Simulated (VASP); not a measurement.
# K (Fm-3m) in VASP: a series of runs

One crystal, K, is run at these levels: PBE+D3(BJ); tasks: single point, relaxation of cell and atoms.

Everything below comes from runs of VASP 6.6.1. Logs are shortened: lines on timing, memory, paths and dates and some standing lists are left out, and cuts for length are marked.

## 1. The cell of the first run

The structure is cubic, space group Fm-3m (No. 225). The conventional cell has a = 6.511 Å, b = 6.511 Å, c = 6.511 Å, α = 90.00°, β = 90.00°, γ = 90.00°.

This isn't the form of K at room conditions, which is bcc.

## 2. Single point, PBE+D3(BJ) (relaxed under DFT PBE+D3(BJ), scalar-relativistic, plane waves, PAW)

The input, INCAR:

```
SYSTEM = K
PREC = Accurate
ENCUT = 520
EDIFF = 1E-6
ISMEAR = 1
SIGMA = 0.15
LREAL = .FALSE.
LASPH = .TRUE.
NELM = 80
ALGO = Fast
ISIF = 2
LWAVE = .FALSE.
LCHARG = .FALSE.
GGA = PE
IVDW = 12
NBANDS = 10
```

The input, KPOINTS:

```
regular mesh
0
G
  10 10 10
  0 0 0
```

The input, POSCAR:

```
K
1.0
    0.0000000000      3.2554799261      3.2554799261
    3.2554799261      0.0000000000      3.2554799261
    3.2554799261      3.2554799261      0.0000000000
K
1
Direct
    0.0000000000      0.0000000000      0.0000000000
```

Potentials or basis: VASP PAW PBE potentials, release 64 (K_sv).

Command:

```
$ cat potpaw_PBE.64/K_sv/POTCAR > POTCAR
$ mpirun -np 1 vasp_std > vasp.out
```

OUTCAR:

```text
SYSTEM = K
   PREC = Accurate
   ENCUT = 520
   EDIFF = 1E-6
   ISMEAR = 1
   LREAL = .FALSE.
   LASPH = .TRUE.
   NELM = 80
   ISIF = 2
   GGA = PE
   IVDW = 12
 IVDW          = 12

 ion  position               nearest neighbor table
   1  0.000  0.000  0.000-

  LATTYP: Found a face centered cubic cell.
 ALAT       =     6.5109598522

  Lattice vectors:

 A1 = (   0.0000000000,   3.2554799261,   3.2554799261)
 A2 = (   3.2554799261,   0.0000000000,   3.2554799261)
 A3 = (   3.2554799261,   3.2554799261,   0.0000000000)

Analysis of symmetry for initial positions (statically):
=====================================================================
 Subroutine PRICEL returns:
 Original cell was already a primitive cell.

 Routine SETGRP: Setting up the symmetry group for a
 face centered cubic supercell.

 Subroutine GETGRP returns: Found 48 space group operations
 (whereof 48 operations were pure point group operations)
 out of a pool of 48 trial point group operations.

The static configuration has the point symmetry O_h .

Analysis of symmetry for dynamics (positions and initial velocities):
=====================================================================
 Subroutine PRICEL returns:
 Original cell was already a primitive cell.

 Routine SETGRP: Setting up the symmetry group for a
 face centered cubic supercell.

 Subroutine GETGRP returns: Found 48 space group operations
 (whereof 48 operations were pure point group operations)
 out of a pool of 48 trial point group operations.

The dynamic configuration has the point symmetry O_h .

 Subroutine INISYM returns: Found 48 space group operations
 (whereof 48 operations are pure point group operations),
 and found     1 'primitive' translations

----------------------------------------------------------------------------------------

                                     Primitive cell

  volume of cell :      69.0041

  direct lattice vectors                    reciprocal lattice vectors
     0.000000000  3.255479926  3.255479926    -0.153587186  0.153587186  0.153587186
     3.255479926  0.000000000  3.255479926     0.153587186 -0.153587186  0.153587186
     3.255479926  3.255479926  0.000000000     0.153587186  0.153587186 -0.153587186

  length of vectors
     4.603943864  4.603943864  4.603943864     0.266020809  0.266020809  0.266020809

  position of ions in fractional coordinates (direct lattice)
     0.000000000  0.000000000  0.000000000

  ion indices of the primitive-cell ions
[... 81 lines left out ...]
   ISYM   =      2    0-nonsym 1-usesym 2-fastsym
   POTIM  = 0.5000    time-step for ionic-motion
   TEBEG  =    0.0;   TEEND  =   0.0 temperature during run
   PSTRESS=    0.0 pullay stress
   NELECT =       9.0000    total number of electrons
   NUPDOWN=      -1.0000    fix difference up-down
   EMIN   =  10.00;   EMAX   =-10.00  energy-range for DOS
   EFERMI =   0.00;   METHOD = LEGACY
   ISMEAR =     1;   SIGMA  =   0.15  broadening in eV -4-tet -1-fermi 0-gaus
   EFERMI_NEDOS =   21; number of points for ismear=-14 and -15
   IALGO  =     68    algorithm
   IMIX   =      4    mixing-type and parameters
     AMIX     =   0.40;   BMIX     =  1.00
     AMIX_MAG =   1.60;   BMIX_MAG =  1.00
  volume/ion in A,a.u.               =      69.00       465.66
  Fermi-wavevector in a.u.,A,eV,Ry     =   0.830228  1.568903  9.378201  0.689278
  Thomas-Fermi vector in A             =   1.942909
   LORBIT       =      0    0 simple, 1 ext, 2 COOP (PROOUT), +10 PAW based schemes
   GGA     = PE    functional components
   LHFCALC =     F    Hartree Fock is set to
   AEXX    =    0.0000 exact exchange contribution
   IVDW    =    12    specifies the selected vdW correction
   LEPSILON=     F    determine dielectric tensor
   LRPA    =     F    only Hartree local field effects (RPA)
 non-spin polarized calculation
 RMM-DIIS sequential band-by-band and
 Methfessel and Paxton  Order N= 1 SIGMA  =   0.15
  energy-cutoff  :      520.00
  volume of cell :       69.00
 maximum number of plane-waves:      1876
 NGX is ok and might be reduce to    36
   NGX = 17   NGY = 17   NGZ = 17

 number of electron       9.0000001 magnetization

 Free energy of the ion-electron system (eV)
  ---------------------------------------------------
  ext. energy  EPLUGINS =         0.00000000
  ---------------------------------------------------
  free energy    TOTEN  =        -1.04351445 eV

  energy without entropy =       -1.04225780  energy(sigma->0) =       -1.04309557

 E-fermi :  -0.0154     XC(G=0):  -5.8070

 val. band max:       -0.0280123865   @ k =   0.5000   0.3000   0.1000
 cond. band min:       0.1131438637   @ k =   0.4000   0.4000   0.0000
 fundamental gap:      0.1411562503
 Fermi energy:        -0.0154494742

 k-point     1 :       0.0000    0.0000    0.0000
  band No.  band energies     occupation
      1     -32.0675      2.00000
      2     -15.5130      2.00000
      3     -15.5130      2.00000
      4     -15.5130      2.00000
      5      -2.2238      2.00000
      6       4.2948      0.00000
      7       4.2948      0.00000
      8       4.2948      0.00000
      9       5.5957      0.00000
     10       5.5957      0.00000
[... 287 lines left out ...]
 k-point    24 :       0.4000    0.3000    0.0000
  band No.  band energies     occupation
      1     -32.0621      2.00000
      2     -15.5765      2.00000
      3     -15.5389      2.00000
      4     -15.5363      2.00000
      5      -0.3023      2.02102
      6       2.4768     -0.00000
      7       2.7614     -0.00000
      8       4.7087      0.00000
      9       4.8130      0.00000
     10       6.5051      0.00000

 [... further k-points ...]

------------------------ aborting loop because EDIFF is reached ----------------------------------------

 Edisp (eV)   -0.12065

 E8    (eV) :    -0.0649

  FORCE on cell =-STRESS in cart. coord.  units (eV):
  Direction    XX          YY          ZZ          XY          YZ          ZX
  --------------------------------------------------------------------------------------
  -------------------------------------------------------------------------------------
  Total      -0.00123    -0.00123    -0.00123     0.00000     0.00000    -0.00000
  in kB      -0.02849    -0.02849    -0.02849     0.00000     0.00000    -0.00000
  external pressure =       -0.03 kB  Pullay stress =        0.00 kB

 VOLUME and BASIS-vectors are now :
 -----------------------------------------------------------------------------
  energy-cutoff  :      520.00
  volume of cell :       69.00
      direct lattice vectors                 reciprocal lattice vectors
     0.000000000  3.255479926  3.255479926    -0.153587186  0.153587186  0.153587186
     3.255479926  0.000000000  3.255479926     0.153587186 -0.153587186  0.153587186
     3.255479926  3.255479926  0.000000000     0.153587186  0.153587186 -0.153587186

 POSITION                                       TOTAL-FORCE (eV/Angst)
 -----------------------------------------------------------------------------------
      0.00000      0.00000      0.00000         0.000000      0.000000     -0.000000
 -----------------------------------------------------------------------------------
    total drift:                               -0.000000     -0.000000      0.000000

  FREE ENERGIE OF THE ION-ELECTRON SYSTEM (eV)
  ---------------------------------------------------
  free  energy   TOTEN  =        -1.1641631447 eV

  energy  without entropy=       -1.1629064976  energy(sigma->0) =       -1.16374426
```

stdout:

```text
POSCAR found type information on POSCAR K
 POSCAR found :  1 types and       1 ions
 scaLAPACK will be used
 LDA part: xc-table for (Slater+PW92), standard interpolation
 POSCAR, INCAR and KPOINTS ok, starting setup
 FFT: planning ... GRIDC
 FFT: planning ... GRID_SOFT
 FFT: planning ... GRID
 WAVECAR not read
 entering main loop
```

Run time: 12 s. Hardware: 1 thread of Intel Xeon 6975P-C (Granite Rapids), shared host; peak memory 0.21 GiB.

What came out:

| Property | Result |
| --- | --- |
| Free energy | -1.1642 eV |
| Pressure | 0.0 GPa |
| Band gap on the k mesh | none (metal or under the smearing width) |
| Dispersion energy per atom | -0.121 eV |

Levels at points of the mesh, in eV from the Fermi level:
```tsv
k point	band 3	band 4	band 5	band 6	band 7	band 8
(0.00, 0.00, 0.00)	-15.50	-15.50	-2.21	4.31	4.31	4.31
(0.50, 0.00, 0.00)	-15.51	-15.51	0.37	0.62	4.09	4.09
(0.50, 0.50, 0.00)	-15.53	-15.53	0.93	1.50	2.36	5.20
```

Caveat: pairwise dispersion overbinds metals, which lowers pressure and volume.

## 3. Relaxation of cell and atoms, PBE+D3(BJ) (relaxed under DFT PBE+D3(BJ), scalar-relativistic, plane waves, PAW)

The input, INCAR:

```
PREC = Accurate ; ENCUT = 600
EDIFF = 1E-7 ; ISMEAR = 1
SIGMA = 0.15 ; LREAL = F
LASPH = T ; NELM = 100
ALGO = Normal ; ISIF = 3
LWAVE = F ; LCHARG = F
GGA = PE ; IVDW = 12
IBRION = 2 ; NSW = 80
EDIFFG = -0.001
```

The input, KPOINTS:

```
Automatic mesh
0
Gamma
  10 10 10
```

The input, POSCAR:

```
K
1.0
    0.0000000000      3.2905567081      3.2905567081
    3.2905567081      0.0000000000      3.2905567081
    3.2905567081      3.2905567081      0.0000000000
K
1
Direct
    0.0000000000      0.0000000000      0.0000000000
```

Potentials or basis: VASP PAW PBE potentials, release 64 (K_sv).

Command:

```
$ cat potpaw_PBE.64/K_sv/POTCAR > POTCAR
$ mpirun -np 1 vasp_std > vasp.out
```

Wall time 31 s (1 thread of Intel Xeon 6975P-C (Granite Rapids), shared host); peak memory 0.25 GiB.

Results (log left out):

| Item | Value |
| --- | --- |
| Free energy | -1.1643 eV |
| Relaxed volume | 69.10 Å³/atom |
| Relaxed cell | a = 4.606 Å, b = 4.606 Å, c = 4.606 Å, α = 60.00°, β = 60.00°, γ = 60.00° |
| Space group after relaxing (to 0.05 Å) | Fm-3m (No. 225) |
| Energy gained by relaxing | 0.8 meV/atom |
| Ionic steps | 3 |
| Pressure after relaxing | 0.0 GPa |
| Band gap on the k mesh | none (metal or under the smearing width) |
| Dispersion energy per atom | -0.120 eV |

The path:
```
step  energy change (eV)  largest force (eV/Å)  pressure (GPa)  volume (Å³)
   1              0.0000                0.0000           -0.12        71.26
   2             -0.0004                0.0000           -0.09        70.70
   3             -0.0008                0.0000            0.00        69.10
```

Final structure:
```
K
1.0
     0.00000    3.25693    3.25693
     3.25693    0.00000    3.25693
     3.25693    3.25693    0.00000
K
1
Direct
  0.00000 0.00000 0.00000
```

Levels at points of the mesh, in eV from the Fermi level:
```csv
k point,band 1,band 2,band 3,band 4,band 5,band 6,band 7,band 8
"(0.00, 0.00, 0.00)",-32.05,-15.50,-15.50,-15.50,-2.21,4.31,4.31,4.31
"(0.50, 0.00, 0.00)",-32.05,-15.58,-15.51,-15.51,0.37,0.62,4.09,4.09
"(0.50, 0.50, 0.00)",-32.04,-15.58,-15.53,-15.53,0.93,1.50,2.36,5.19
```

Caveat: pairwise dispersion overbinds metals, which lowers pressure and volume.
